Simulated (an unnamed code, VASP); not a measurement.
## GaPO4 in two plane-wave programs

Wanted: the spread between two codes on one cell, functional and k mesh. The cell is taken from a series of runs on this material, whose earlier steps may have relaxed, scaled, displaced or heated it; both programs get it as it stands.

Calculated with the unnamed code; plane waves, with VASP 6.6.1 beside it; BLYP with D3(BJ) and PBE with D3(BJ).

## 1. The starting structure

Symmetry: P3_121, No. 152, trigonal system. Conventional cell: a = 4.899 Å, b = 4.899 Å, c = 11.034 Å, α = 90.00°, β = 90.00°, γ = 120.00°. Nearest to Ga lie 4 O at 1.81 to 1.82 Å. P has 4 O at 1.52 to 1.53 Å nearest. O has 1 P at 1.53 Å and 1 Ga at 1.81 Å nearest. Nearest to O lie 1 P at 1.52 Å and 1 Ga at 1.82 Å. Farther neighbours and most contacts between anions are not listed.

## 2. The unnamed code: relaxation of cell and atoms, BLYP with D3(BJ)

The unnamed code runs on its default PAW (the set named soft_2) files.

The relaxed volume is the usual yardstick between codes: in a stiff, nearly cubic crystal its relative difference is about their pressure difference at one cell divided by the bulk modulus.

Input file input.yaml:

```yaml
crystal:
  lattice:
    - [4.899, 0.0, 0.0]
    - [-2.4495, 4.2426584531, 0.0]
    - [0.0, 0.0, 11.034]
  atoms:
    - { symbol: Ga, position: [0.4565, 0.0, 0.3333333333] }
    - { symbol: Ga, position: [0.0, 0.4565, 0.6666666667] }
    - { symbol: Ga, position: [0.5435, 0.5435, 0.0] }
    - { symbol: P, position: [0.4558, 0.0, 0.8333333333] }
    - { symbol: P, position: [0.0, 0.4558, 0.1666666667] }
    - { symbol: P, position: [0.5442, 0.5442, 0.5] }
    - { symbol: O, position: [0.4069, 0.3169, 0.3928] }
    - { symbol: O, position: [0.6831, 0.09, 0.7261333333] }
    - { symbol: O, position: [0.91, 0.5931, 0.0594666667] }
    - { symbol: O, position: [0.3169, 0.4069, 0.6072] }
    - { symbol: O, position: [0.09, 0.6831, 0.2738666667] }
    - { symbol: O, position: [0.5931, 0.91, 0.9405333333] }
    - { symbol: O, position: [0.4087, 0.2714, 0.8723] }
    - { symbol: O, position: [0.7286, 0.1373, 0.2056333333] }
    - { symbol: O, position: [0.8627, 0.5913, 0.5389666667] }
    - { symbol: O, position: [0.2714, 0.4087, 0.1277] }
    - { symbol: O, position: [0.1373, 0.7286, 0.7943666667] }
    - { symbol: O, position: [0.5913, 0.8627, 0.4610333333] }
kpoints:
  mp_grid: { grid: [6, 6, 2] }
hamiltonian:
  xc: blyp
  dispersion: d3bj
scf:
  occupations: { method: gaussian, width: 0.02 }
output:
  forces: true
  stress: true
  eigenvalues: true
relax:
  adjacent_minimum: "off"
  f_tol: 0.005
  max_steps: 60
  cell: { stress_tol: 0.03 }
```

Launch:

```
$ dft run input.yaml --threads 8 --pin off --max-ram 32768MiB --backend cpu --events-out ev --progress --plain --runs-dir out
```

Numbers of over 12 decimals in the logs are rounded to 6 here.

The log of the run:

```text
Engine: dft, aarch64-unknown-linux-gnu
Pseudopotentials: kind: paw
Pseudopotential: Ga, paw, valence charge 13, recommended cutoff 420 eV (normal), Ga.paw
Pseudopotential: P, paw, valence charge 5, recommended cutoff 420 eV (normal), P.paw
Pseudopotential: O, paw, valence charge 6, recommended cutoff 420 eV (normal), O.paw
Functional definition: BLYP
  parameter beta = 0.0042
  parameter a = 0.04918
  parameter b = 0.132
  parameter c = 0.2533
  parameter d = 0.349
  exchange = b88_x(beta = beta)
  correlation = lyp_c(a = a, b = b, c = c, d = d)
Crystal: 18 atoms, lattice volume = 229.339 Å³
Basis set: ecut = 420 eV, 4495 PW (Γ), exchange–correlation on 72×72×150 points (8 copies of the dense FFT grid, shifted against one another)
Bands: 81, of which v1, the nominal top of the filled ones, is band 63 counted from 1 (62 counted from 0)
Symmetry: 6 space group operations
Space group: P3121 (ITA 152), of the structure as read, at distance tolerance 6.1e-5 Å
k-points: 14 of 72 (time reversal used)
Non-local potential: Ga, projectors of the file, l = 0: 2, l = 1: 2, l = 2: 3, l = 3: 1
Non-local potential: P, projectors of the file, l = 0: 2, l = 1: 2, l = 2: 2
Non-local potential: O, projectors of the file, l = 0: 2, l = 1: 2, l = 2: 1
PAW form: soft (Blöchl's): semilocal exchange-correlation on the pseudo side does not see the compensation charge
PAW frozen core: Ga, regenerated for the run's functional, and the local potential with it (the file was generated under x = pbe(κ = 0.804, μ = 0.219515), c = pbe(β = 0.066725))
PAW frozen core: P, regenerated for the run's functional, and the local potential with it (the file was generated under x = pbe(κ = 0.804, μ = 0.219515), c = pbe(β = 0.066725))
PAW frozen core: O, regenerated for the run's functional, and the local potential with it (the file was generated under x = pbe(κ = 0.804, μ = 0.219515), c = pbe(β = 0.066725))
PAW one-centre angular grid: Ga, 590 points (default); XC on 64 Gauss nodes
PAW one-centre angular grid: P, 110 points (default); XC on 64 Gauss nodes
PAW one-centre angular grid: O, 110 points (default); XC on 64 Gauss nodes
Initial density: superposition of atomic densities (neutral atoms: chi_scale 0, normalization atom), corrected by the library's trained network
Initial wavefunctions: pseudopotential atomic-orbital guess
Functional: x = b88, c = lyp
SCF iter   1: F=—  HF=-20503.159806 eV  |F-HF|=—  |Δ(HF+E_count)|=         —  Δρ=1.53e-2  dr2=3.32e-1  ethr=1.77e-3  ⟨swp⟩=7.2  Hψ=5515  notcnv=0  defer=41
preconditioner: auto → Resta (q_TF=auto, 2.469 Å⁻¹)  ε∞=3.4  [insulator: Δε(μ)=4.970 eV  Ē_g=17.900 eV  σ=0.020 eV  W_gap=1.00  n_scr=50 (ndim 8)  ℏωp=27.5 eV  f_vac=0.151  D(μ)=0.00/eV (n_scr^D=0)  ε∞_Penn≈3.4]
SCF iter   2: F=—  HF=-20503.057407 eV  |F-HF|=—  |Δ(HF+E_count)|=   1.02e-1  Δρ=2.03e-3  dr2=6.74e-3  ethr=2.63e-4  ⟨swp⟩=2.9  Hψ=2275  notcnv=0  defer=168
SCF iter   3: F=—  HF=-20503.056307 eV  |F-HF|=—  |Δ(HF+E_count)|=   1.10e-3  Δρ=1.11e-3  dr2=1.77e-3  ethr=5.35e-6  ⟨swp⟩=3.1  Hψ=1849  notcnv=0  defer=168
SCF iter   4: F=—  HF=-20503.056365 eV  |F-HF|=—  |Δ(HF+E_count)|=   5.84e-5  Δρ=3.34e-4  dr2=2.37e-4  ethr=1.40e-6  ⟨swp⟩=3.0  Hψ=2058  notcnv=0  defer=168
SCF iter   5: F=—  HF=-20503.056210 eV  |F-HF|=—  |Δ(HF+E_count)|=   1.55e-4  Δρ=9.67e-5  dr2=2.04e-5  ethr=1.88e-7  ⟨swp⟩=2.0  Hψ=1665  notcnv=0  defer=168
SCF iter   6: F=—  HF=-20503.055835 eV  |F-HF|=—  |Δ(HF+E_count)|=   3.75e-4  Δρ=5.32e-5  dr2=4.13e-6  ethr=1.62e-8  ⟨swp⟩=2.9  Hψ=1904  notcnv=0  defer=168
SCF iter   7: F=—  HF=-20503.055834 eV  |F-HF|=—  |Δ(HF+E_count)|=   1.27e-6  Δρ=1.67e-5  dr2=3.71e-7  ethr=3.28e-9  ⟨swp⟩=2.6  Hψ=1722  notcnv=0  defer=168
SCF iter   8: F=-20503.055834 eV  HF=-20503.055834 eV  |F-HF|=2.16e-8  |Δ(HF+E_count)|=   8.02e-8  Δρ=4.15e-6  dr2=3.01e-8  ethr=7.94e-11  ⟨swp⟩=14.4  Hψ=6129  notcnv=0
SCF 1 converged in 8 iterations: F = -20503.055834 eV  dr2 = 3.01e-8
  greatest PAW one-centre occupation: 0.996 electrons in one spin orbital (limit 2), on the Ga atom at site 2 (counted from 0), in its partial waves of l = 2
relax step   1: F+E_penalty+E_count = -20503.05583393 eV  Δ(F+E_penalty+E_count) = +0.000e0 eV  max|allowed force component| = 9.139e-1 eV/Å  Δτ_max = 0.0000 Å  P = +6.596 GPa  Ω = 229.339 Å³  (8 SCF iters, dr2 threshold 1.00e-7 eV, accepted)
Crystal: 18 atoms, lattice volume = 232.339 Å³
Basis set: ecut = 420 eV, 4543 PW (Γ), exchange–correlation on 72×72×150 points (8 copies of the dense FFT grid, shifted against one another)
Initial density: handed on by an earlier stage of this run
Initial wavefunctions: those handed on with the density
iter 1 solved again at ethr=2.62e-5 eV; its pass at ethr=3.10e-3 eV (dr2=3.31e-2 eV) is discarded
[...]
SCF iter   3: F=—  HF=-20503.298163 eV  |F-HF|=—  |Δ(HF+E_count)|=   1.11e-4  Δρ=1.47e-6  dr2=2.21e-9  ethr=4.54e-11  ⟨swp⟩=2.4  Hψ=2066  notcnv=0
SCF iter   4: F=—  HF=-20503.298163 eV  |F-HF|=—  |Δ(HF+E_count)|=   8.97e-8  Δρ=4.22e-7  dr2=2.90e-10  ethr=1.75e-12  ⟨swp⟩=2.1  Hψ=1756  notcnv=0
SCF iter   5: F=—  HF=-20503.298163 eV  |F-HF|=—  |Δ(HF+E_count)|=  2.98e-10  Δρ=2.25e-7  dr2=7.17e-11  ethr=1.00e-12  ⟨swp⟩=7.9  Hψ=4372  notcnv=0
SCF iter   6: F=-20503.298163 eV  HF=-20503.298163 eV  |F-HF|=7.28e-12  |Δ(HF+E_count)|=  2.95e-10  Δρ=6.30e-8  dr2=7.40e-12  ethr=1.00e-12  ⟨swp⟩=5.0  Hψ=3548  notcnv=0
SCF 10 converged in 6 iterations: F = -20503.298163 eV  dr2 = 7.40e-12
relax step  10: F+E_penalty+E_count = -20503.29816279 eV  Δ(F+E_penalty+E_count) = -2.102e-4 eV  max|allowed force component| = 1.190e-3 eV/Å  Δτ_max = 0.0000 Å  P = -0.001 GPa  Ω = 229.039 Å³  stress off target by 8.16e-3 GPa  SCF on the basis re-selected at this cell (its energy is not comparable with the rows above)  (6 SCF iters)
basis re-selected at this cell: Δ(F+E_penalty+E_count) = -2.102e-4 eV, ΔP = -0.001 GPa vs the last step (what re-selecting the basis moved, of the pressure what is left beyond the Pulay correction that the steps carried, after the strain that the cell walked since its last selection, with what the two solves' SCF thresholds leave and, on support functions, any second-order correction that the steps lacked; it is no m [...]
SCF converged after 6 iterations
Free energy (F): -20503.298163 eV
Harris-Foulkes:  -20503.298163 eV  (|F-HF|=7.28e-12)
Internal energy: -20503.298163 eV  (E = F + TS)
E sigma→0 (E₀):  -20503.298163 eV
Fermi energy:    5.932131 eV
--- Per-component energies (eV) ---
  E_band       = -569.958865
  E_kinetic    = 2707.457573
  E_local      = -12334.019264  (includes V_loc(G=0)·N_el)
  E_nonlocal   = 1967.963461
  E_hartree    = 5150.048919
  E_xc         = -1259.734064
  E_vxc        = -1461.026363  (∫ρ·V_xc dr)
  E_paw        = -9691.981486  (= ΣΔE_a)
  E_vpaw       = -1750.462134  (= ΣTr[D̂ρ^β])
  E_aug_tail   = 0.030052  (compensation charges beyond the density's cutoff)
  E_ewald      = -7037.819505
  E_disp       = -5.374542  (pairwise vdW)
  E_core_change = 0.130694  (= ΣΔE_core)
  E_smearing   = -0.000000  (= −TS)
  E_closure    = -0.000000  (closes the sum)
  Σ components = -20503.298163   (vs F -20503.298163, Δ=0.00e0)
--- Forces (eV/Å), atoms counted from 1 ---
  atom   1  Ga    -0.00022797    -0.00000000     0.00000000
  atom   2  Ga     0.00011398    -0.00019743     0.00000000
  atom   3  Ga     0.00011398     0.00019743    -0.00000000
  atom   4  P      0.00118996     0.00000000    -0.00000000
  atom   5  P     -0.00059498     0.00103053    -0.00000000
  atom   6  P     -0.00059498    -0.00103053     0.00000000
  atom   7  O      0.00082558    -0.00010888    -0.00005255
  atom   8  O     -0.00031850     0.00076942    -0.00005255
  atom   9  O     -0.00050709    -0.00066053    -0.00005255
  atom  10  O     -0.00050709     0.00066053     0.00005255
  atom  11  O      0.00082558     0.00010888     0.00005255
  atom  12  O     -0.00031850    -0.00076942     0.00005255
  atom  13  O     -0.00040807     0.00053716    -0.00055629
  atom  14  O     -0.00026116    -0.00062198    -0.00055629
  atom  15  O      0.00066923     0.00008482    -0.00055629
  atom  16  O      0.00066923    -0.00008482     0.00055629
  atom  17  O     -0.00040807    -0.00053716     0.00055629
  atom  18  O     -0.00026116     0.00062198     0.00055629
  max |Σ_I F_I| component: 7.80e-17 eV/Å
--- Stress (GPa, compression-positive) ---
       -0.005560       0.000000       0.000000
        0.000000      -0.005560      -0.000000
        0.000000      -0.000000       0.008164
  P = ⅓ Tr σ = -0.0010 GPa (-0.010 kbar)
--- Band table (eV; the first three rows and the last of 14) ---
  k-point 0: bands = [... 59 lower, 3.1551, 3.4769, 3.5902, 3.5902, 8.2027, 9.8522, 9.8522, 12.2142, ... 14 higher]
  k-point 1: bands = [... 59 lower, 3.4548, 3.4988, 3.4988, 3.5760, 8.7549, 8.7549, 10.4684, 12.1021, ... 14 higher]
  k-point 2: bands = [... 59 lower, 3.1993, 3.4674, 3.5690, 3.6162, 8.6049, 9.9061, 10.0146, 12.1412, ... 14 higher]
  k-point 13: bands = [... 59 lower, 3.3973, 3.5415, 3.5686, 3.5686, 10.0909, 10.0909, 10.3012, 12.1593, ... 14 higher]
--- Relaxed structure (8 steps of the walk, 8 accepted, 2 SCFs on fresh bases) ---
  F+E_penalty+E_count = -20503.29816279 eV   max|allowed force component| = 1.190e-3 eV/Å   (the final SCF, on the basis selected at the relaxed cell)
  cell:  # Å, volume = 229.0387 Å³
    - [4.878669, 0, -5.222374805572642e-19]
    - [-2.439334, 4.225051, 3.4841720279561934e-19]
    - [-1.1762335906299233e-18, 2.2703954279045918e-19, 11.111576]
  atoms:
    - { symbol: Ga, position: [0.450961, 0, 0.333333] }
    - { symbol: Ga, position: [-5.536833190798653e-17, 0.450961, 0.666667] }
    - { symbol: Ga, position: [0.549039, 0.549039, 0] }
    - { symbol: P, position: [0.449826, 0, 0.833333] }
    - { symbol: P, position: [1.1105800729333347e-16, 0.449826, 0.166667] }
    - { symbol: P, position: [0.550174, 0.550174, 0.5] }
    - { symbol: O, position: [0.404876, 0.328173, 0.390031] }
    - { symbol: O, position: [0.671827, 0.076703, 0.723365] }
    - { symbol: O, position: [0.923297, 0.595124, 0.056698] }
    - { symbol: O, position: [0.328173, 0.404876, 0.609969] }
    - { symbol: O, position: [0.076703, 0.671827, 0.276635] }
    - { symbol: O, position: [0.595124, 0.923297, 0.943302] }
    - { symbol: O, position: [0.401813, 0.280088, 0.868552] }
    - { symbol: O, position: [0.719912, 0.121724, 0.201885] }
    - { symbol: O, position: [0.878276, 0.598187, 0.535218] }
    - { symbol: O, position: [0.280088, 0.401813, 0.131448] }
    - { symbol: O, position: [0.121724, 0.719912, 0.798115] }
    - { symbol: O, position: [0.598187, 0.878276, 0.464782] }
```

Elapsed: 55 s, on 8 threads of Arm Neoverse V1, shared host; peak memory 1.1 GiB.

The column dr2 measures how far the density is from self-consistency, as an energy; F and HF (Harris–Foulkes) agree once it is small.

(Part 1 of 3 ends here.)

[Lines on the potential files, build, host, timing and source positions are cut from VASP's logs without a mark.]

[Logs are printed without paths, hosts, clocks, repeated set-up lines and the standing remarks that a program may print on its own settings, such as how far it seeks lower states.]

[Hosts, paths, dates, database ids (printed as entryN), source tags and the programs' standing remarks are cut or masked in the printed files.]

[VASP runs that did not converge can be left out without a line of their own.]
